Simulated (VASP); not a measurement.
# AlCr4CuS8 (F-43m) in VASP: single point with PBEsol+U

Aim: the single point of AlCr4CuS8 with PBEsol+U.

Everything below comes from runs of VASP 6.6.1. Logs are shortened: lines on timing, memory, paths and dates and some standing lists are left out, and cuts for length are marked.

## 1. The cell of the first run

It takes space group F-43m (No. 216, cubic). The conventional cell has a = 9.981 Å, b = 9.981 Å, c = 9.981 Å, α = 90.00°, β = 90.00°, γ = 90.00°. Within 3.0 Å of Al (site symmetry -43m) lie 4 S at 2.30 Å. Within 3.1 Å of Cr (site symmetry 3m) lie 6 S at 2.37 to 2.46 Å. Cu (site symmetry -43m) has 4 S at 2.31 Å within 3.1 Å. Within 3.1 Å of S (site symmetry 3m) lie 1 Cu at 2.31 Å and 3 Cr at 2.37 Å. S (site symmetry 3m) has 1 Al at 2.30 Å and 3 Cr at 2.46 Å within 3.0 Å.

## 2. Single point, PBEsol+U, collinear spin, ferromagnetic start

Contents of INCAR:

```
SYSTEM = AlCr4CuS8
PREC = Accurate
ENCUT = 600
EDIFF = 1E-6
ISMEAR = -1
SIGMA = 0.1
LREAL = .False.
LASPH = .True.
NELM = 200
ALGO = Normal
ISIF = 2
LWAVE = .False.
LCHARG = .True.
ISPIN = 2
MAGMOM = 0 3.9 3.9 3.9 3.9 0 0 0 0 0 0 0 0 0
LORBIT = 11
LMAXMIX = 4
LDAU = .True.
LDAUTYPE = 2
LDAUL = -1 2 -1 -1
LDAUU = 0 5 0 0
LDAUJ = 0 0 0 0
LDAUPRINT = 1
GGA = PS
LELF = .True.
LVHAR = .True.
NBANDS = 72
GGA_COMPAT = .False.
```

Contents of KPOINTS:

```
regular mesh
0
Gamma
  5 5 5
  0 0 0
```

Contents of POSCAR:

```
AlCr4CuS8
1.0
    0.0000000000      4.9903310000      4.9903310000
    4.9903310000      0.0000000000      4.9903310000
    4.9903310000      4.9903310000      0.0000000000
Al Cr Cu S
1 4 1 8
Direct
    0.5000000000      0.5000000000      0.5000000000
    0.1213980000      0.1213980000      0.1213980000
    0.6358060000      0.1213980000      0.1213980000
    0.1213980000      0.6358060000      0.1213980000
    0.1213980000      0.1213980000      0.6358060000
    0.7500000000      0.7500000000      0.7500000000
    0.8837130000      0.8837130000      0.8837130000
    0.8837130000      0.8837130000      0.3488610000
    0.8837130000      0.3488610000      0.8837130000
    0.3488610000      0.8837130000      0.8837130000
    0.3671080000      0.3671080000      0.3671080000
    0.3671080000      0.3671080000      0.8986760000
    0.3671080000      0.8986760000      0.3671080000
    0.8986760000      0.3671080000      0.3671080000
```

Potentials or basis: VASP PAW PBE potentials, release 64 (Al, Cr_pv, Cu, S).

On the command line:

```
$ cat potpaw_PBE.64/Al/POTCAR potpaw_PBE.64/Cr_pv/POTCAR potpaw_PBE.64/Cu/POTCAR potpaw_PBE.64/S/POTCAR > POTCAR
$ mpirun -np 1 vasp_std > vasp.out
```

OUTCAR:

```text
SYSTEM = AlCr4CuS8
   PREC = Accurate
   ENCUT = 600
   EDIFF = 1E-6
   ISMEAR = -1
   LREAL = .False.
   LASPH = .True.
   NELM = 200
   ISIF = 2
   ISPIN = 2
   LORBIT = 11
   GGA = PS

 ion  position               nearest neighbor table
   1  0.500  0.500  0.500-  11 2.30  12 2.30  13 2.30  14 2.30
   2  0.121  0.121  0.121-   8 2.37   9 2.37  10 2.37  12 2.46  13 2.46  14 2.46
   3  0.636  0.121  0.121-   8 2.37   7 2.37   9 2.37  12 2.46  13 2.46  11 2.46
   4  0.121  0.636  0.121-   8 2.37   7 2.37  10 2.37  12 2.46  14 2.46  11 2.46
   5  0.121  0.121  0.636-   9 2.37  10 2.37   7 2.37  13 2.46  14 2.46  11 2.46
   6  0.750  0.750  0.750-   7 2.31   8 2.31   9 2.31  10 2.31
   7  0.884  0.884  0.884-   6 2.31   4 2.37   5 2.37   3 2.37
   8  0.884  0.884  0.349-   6 2.31   4 2.37   3 2.37   2 2.37
   9  0.884  0.349  0.884-   6 2.31   5 2.37   2 2.37   3 2.37
  10  0.349  0.884  0.884-   6 2.31   5 2.37   2 2.37   4 2.37
  11  0.367  0.367  0.367-   1 2.30   3 2.46   4 2.46   5 2.46
  12  0.367  0.367  0.899-   1 2.30   3 2.46   4 2.46   2 2.46
  13  0.367  0.899  0.367-   1 2.30   3 2.46   5 2.46   2 2.46
  14  0.899  0.367  0.367-   1 2.30   4 2.46   5 2.46   2 2.46

  LATTYP: Found a face centered cubic cell.
 ALAT       =     9.9806620000

  Lattice vectors:

 A1 = (   0.0000000000,   4.9903310000,   4.9903310000)
 A2 = (   4.9903310000,   0.0000000000,   4.9903310000)
 A3 = (   4.9903310000,   4.9903310000,   0.0000000000)

Analysis of symmetry for initial positions (statically):
=====================================================================
 Subroutine PRICEL returns:
 Original cell was already a primitive cell.

 Routine SETGRP: Setting up the symmetry group for a
 face centered cubic supercell.

 Subroutine GETGRP returns: Found 24 space group operations
 (whereof 24 operations were pure point group operations)
 out of a pool of 48 trial point group operations.

The static configuration has the point symmetry T_d .

Analysis of symmetry for dynamics (positions and initial velocities):
=====================================================================
 Subroutine PRICEL returns:
 Original cell was already a primitive cell.

 Routine SETGRP: Setting up the symmetry group for a
 face centered cubic supercell.

 Subroutine GETGRP returns: Found 24 space group operations
 (whereof 24 operations were pure point group operations)
 out of a pool of 48 trial point group operations.

The dynamic configuration has the point symmetry T_d .

Analysis of structural, dynamic, and magnetic symmetry:
=====================================================================
 Subroutine PRICEL returns:
 Original cell was already a primitive cell.

 Routine SETGRP: Setting up the symmetry group for a
 face centered cubic supercell.

 Subroutine GETGRP returns: Found 24 space group operations
 (whereof 24 operations were pure point group operations)
 out of a pool of 48 trial point group operations.

The overall configuration has the point symmetry T_d .

 Subroutine INISYM returns: Found 24 space group operations
 (whereof 24 operations are pure point group operations),
 and found     1 'primitive' translations

----------------------------------------------------------------------------------------

                                     Primitive cell

  volume of cell :     248.5525

  direct lattice vectors                    reciprocal lattice vectors
     0.000000000  4.990331000  4.990331000    -0.100193755  0.100193755  0.100193755
     4.990331000  0.000000000  4.990331000     0.100193755 -0.100193755  0.100193755
     4.990331000  4.990331000  0.000000000     0.100193755  0.100193755 -0.100193755

  length of vectors
     7.057393781  7.057393781  7.057393781     0.173540674  0.173540674  0.173540674

  position of ions in fractional coordinates (direct lattice)
[... 131 lines left out ...]
 onsite density matrix

spin component  1
[... 116 lines left out ...]
  o =  0.0285  v =  0.0000  0.0000  0.0000  0.0000  0.0000 -0.5774  0.5774  0.0000  0.5774  0.0000      0.0000  0.0000  0.0000  0.0000  0.0000  0.0000  0.0000  0.0000  0.0000  0.0000
  o =  0.0288  v =  0.0000  0.0000  0.0000  0.0000  0.0000  0.5327 -0.2696  0.0045  0.8022  0.0052      0.0000  0.0000  0.0000  0.0000  0.0000  0.0000  0.0000  0.0000  0.0000  0.0000
  o =  0.0288  v =  0.0000  0.0000  0.0000  0.0000  0.0000  0.6188  0.7707  0.0052 -0.1519 -0.0045      0.0000  0.0000  0.0000  0.0000  0.0000  0.0000  0.0000  0.0000  0.0000  0.0000
  o =  0.1752  v =  0.0000  0.0000  0.0000  0.0000  0.0000  0.0010 -0.0043 -0.1771  0.0053 -0.9842      0.0000  0.0000  0.0000  0.0000  0.0000  0.0000  0.0000  0.0000  0.0000  0.0000
  o =  0.1752  v =  0.0000  0.0000  0.0000  0.0000  0.0000 -0.0055 -0.0036  0.9842 -0.0019 -0.1771      0.0000  0.0000  0.0000  0.0000  0.0000  0.0000  0.0000  0.0000  0.0000  0.0000
  o =  0.4262  v =  0.0076  0.0320  0.2273 -0.0244 -0.9730  0.0000  0.0000  0.0000  0.0000  0.0000      0.0000  0.0000  0.0000  0.0000  0.0000  0.0000  0.0000  0.0000  0.0000  0.0000
  o =  0.4262  v = -0.0325 -0.0097 -0.9730 -0.0229 -0.2273  0.0000  0.0000  0.0000  0.0000  0.0000      0.0000  0.0000  0.0000  0.0000  0.0000  0.0000  0.0000  0.0000  0.0000  0.0000
  o =  0.9155  v =  0.5774 -0.5774  0.0000 -0.5774 -0.0000  0.0000  0.0000  0.0000  0.0000  0.0000      0.0000  0.0000  0.0000  0.0000  0.0000  0.0000  0.0000  0.0000  0.0000  0.0000
  o =  0.9249  v =  0.1652  0.7745 -0.0083 -0.6093  0.0401  0.0000  0.0000  0.0000  0.0000  0.0000      0.0000  0.0000  0.0000  0.0000  0.0000  0.0000  0.0000  0.0000  0.0000  0.0000
  o =  0.9249  v =  0.7989  0.2564 -0.0401  0.5425 -0.0083  0.0000  0.0000  0.0000  0.0000  0.0000      0.0000  0.0000  0.0000  0.0000  0.0000  0.0000  0.0000  0.0000  0.0000  0.0000

 number of electron     110.0000020 magnetization      12.0024378

 Free energy of the ion-electron system (eV)
  ---------------------------------------------------
  ext. energy  EPLUGINS =         0.00000000
  ---------------------------------------------------
  free energy    TOTEN  =       -82.96763053 eV

  energy without entropy =      -82.96398389  energy(sigma->0) =      -82.96580721

 E-fermi :   6.0021     XC(G=0): -10.4644

 val. band max:        5.5165417867   @ k =   0.0000   0.0000   0.0000
 cond. band min:       6.4797168067   @ k =  -0.4000   0.4000   0.0000
 fundamental gap:      0.9631750201
 Fermi energy:         6.0021141827

 spin component 1

 k-point     1 :       0.0000    0.0000    0.0000
  band No.  band energies     occupation
      1     -38.7111      1.00000
      2     -38.6942      1.00000
      3     -38.6942      1.00000
      4     -38.6941      1.00000
      5     -38.6867      1.00000
      6     -38.6867      1.00000
[... 689 lines left out ...]
     66       7.2627      0.00000
     67       7.3358      0.00000
 Fermi energy:         6.0021141827

 spin component 2

 k-point     1 :       0.0000    0.0000    0.0000
  band No.  band energies     occupation
      1     -35.4877      1.00000
      2     -35.4877      1.00000
      3     -35.4877      1.00000
      4     -35.4847      1.00000
      5     -35.4847      1.00000
      6     -35.4765      1.00000
[... 689 lines left out ...]
     66       9.9375      0.00000
     67      10.1010      0.00000
 [bands above 67 left out]

------------------------ aborting loop because EDIFF is reached ----------------------------------------

  FORCE on cell =-STRESS in cart. coord.  units (eV):
  Direction    XX          YY          ZZ          XY          YZ          ZX
  --------------------------------------------------------------------------------------
  -------------------------------------------------------------------------------------
  Total        0.6698409      0.6698409      0.6698409      0.0000000      0.0000000      0.0000000
  in kB        4.3178164      4.3178164      4.3178164      0.0000000      0.0000000      0.0000000
  external PRESSURE =       4.3178164 kB  Pullay stress =       0.0000000 kB

 VOLUME and BASIS-vectors are now :
 -----------------------------------------------------------------------------
  energy-cutoff  :      600.00
  volume of cell :      248.55
      direct lattice vectors                 reciprocal lattice vectors
     0.000000000  4.990331000  4.990331000    -0.100193755  0.100193755  0.100193755
     4.990331000  0.000000000  4.990331000     0.100193755 -0.100193755  0.100193755
     4.990331000  4.990331000  0.000000000     0.100193755  0.100193755 -0.100193755

 POSITION                                       TOTAL-FORCE (eV/Angst)
 -----------------------------------------------------------------------------------
      4.99033      4.99033      4.99033        -0.000000      0.000000      0.000000
      1.21163      1.21163      1.21163         0.078444      0.078444      0.078444
      1.21163      3.77870      3.77870         0.078444     -0.078444     -0.078444
      3.77870      1.21163      3.77870        -0.078444      0.078444     -0.078444
      3.77870      3.77870      1.21163        -0.078444     -0.078444      0.078444
      7.48550      7.48550      7.48550        -0.000000      0.000000      0.000000
      8.82004      8.82004      8.82004        -0.326930     -0.326930     -0.326930
      6.15095      6.15095      8.82004         0.326930      0.326930     -0.326930
      6.15095      8.82004      6.15095         0.326930     -0.326930      0.326930
      8.82004      6.15095      6.15095        -0.326930      0.326930      0.326930
      3.66398      3.66398      3.66398         0.184436      0.184436      0.184436
      6.31668      6.31668      3.66398        -0.184436     -0.184436      0.184436
      6.31668      3.66398      6.31668        -0.184436      0.184436     -0.184436
      3.66398      6.31668      6.31668         0.184436     -0.184436     -0.184436
 -----------------------------------------------------------------------------------
    total drift:                               -0.000000     -0.000000     -0.000000

  FREE ENERGIE OF THE ION-ELECTRON SYSTEM (eV)
  ---------------------------------------------------
  free  energy   TOTEN  =       -82.9676305322 eV

  energy  without entropy=      -82.9639838946  energy(sigma->0) =      -82.96580721

 total charge

# of ion       s       p       d       tot
------------------------------------------
    1        0.370   0.349   0.000   0.719
    2        0.288   6.292   4.029  10.608
    3        0.288   6.292   4.029  10.608
    4        0.288   6.292   4.029  10.608
    5        0.288   6.292   4.029  10.608
    6        0.367   0.360   9.230   9.958
    7        1.319   2.416   0.000   3.735
    8        1.319   2.416   0.000   3.735
    9        1.319   2.416   0.000   3.735
   10        1.319   2.416   0.000   3.735
   11        1.313   2.447   0.000   3.760
   12        1.313   2.447   0.000   3.760
   13        1.313   2.447   0.000   3.760
   14        1.313   2.447   0.000   3.760
--------------------------------------------------
tot         12.416  45.328  25.344  83.088

 magnetization (x)

# of ion       s       p       d       tot
------------------------------------------
    1        0.006   0.008   0.000   0.014
    2        0.036   0.038   3.172   3.247
    3        0.036   0.038   3.172   3.247
    4        0.036   0.038   3.172   3.247
    5        0.036   0.038   3.172   3.247
    6        0.002   0.002  -0.125  -0.120
    7       -0.011  -0.171   0.000  -0.183
    8       -0.011  -0.171   0.000  -0.183
    9       -0.011  -0.171   0.000  -0.183
   10       -0.011  -0.171   0.000  -0.183
   11       -0.007  -0.098   0.000  -0.105
   12       -0.007  -0.098   0.000  -0.105
   13       -0.007  -0.098   0.000  -0.105
   14       -0.007  -0.098   0.000  -0.105
--------------------------------------------------
tot          0.079  -0.912  12.562  11.729
```

Run time: 12 min. Hardware: 1 thread of Intel Xeon Platinum 8488C (Sapphire Rapids), shared host; peak memory 0.75 GiB.

What came out:

```yaml
Free_energy: -82.9676 eV
Pressure: 0.4 GPa
Largest_force: 0.566 eV/Å
Band_gap_on_the_k_mesh: 0.96 eV (least direct gap 1.00 eV)
Net_moment: 12.00 μB per cell
Site_moments: Al +0.01; Cr +3.25; Cu -0.12; S -0.18, -0.10 (each value once) μB
Valence_electrons_inside_the_program's_atomic_spheres: Al 0.72; Cr 10.61; Cu 9.96; S 3.73, 3.76 (each value once)
```

Forces in eV/Å, atoms in the order of the input:
```
Al   0.000  0.000  0.000
Cr   0.078  0.078  0.078
Cr   0.078 -0.078 -0.078
Cr  -0.078  0.078 -0.078
Cr  -0.078 -0.078  0.078
Cu   0.000  0.000  0.000
S   -0.327 -0.327 -0.327
S    0.327  0.327 -0.327
S    0.327 -0.327  0.327
S   -0.327  0.327  0.327
S    0.184  0.184  0.184
S   -0.184 -0.184  0.184
S   -0.184  0.184 -0.184
S    0.184 -0.184 -0.184
```

Eigenvalues of the final occupation matrices:
```tsv
site	spin	trace	eigenvalues
site 2 d	1	3.62	0.43 0.43 0.92 0.92 0.92
site 2 d	2	0.44	0.03 0.03 0.03 0.18 0.18
site 3 d	1	3.62	0.43 0.43 0.92 0.92 0.92
site 3 d	2	0.44	0.03 0.03 0.03 0.18 0.18
site 4 d	1	3.62	0.43 0.43 0.92 0.92 0.92
site 4 d	2	0.44	0.03 0.03 0.03 0.18 0.18
site 5 d	1	3.62	0.43 0.43 0.92 0.92 0.92
site 5 d	2	0.44	0.03 0.03 0.03 0.18 0.18
```

Caveat: the PAW data sets were made with another functional, which shifts forces and pressure a little; an odd mesh through Γ misses points on the zone boundary, where band edges can lie; only a ferromagnetic start was run, and an antiferromagnetic order may lie lower in energy. The state reached can hang on the start; a lower one may exist.
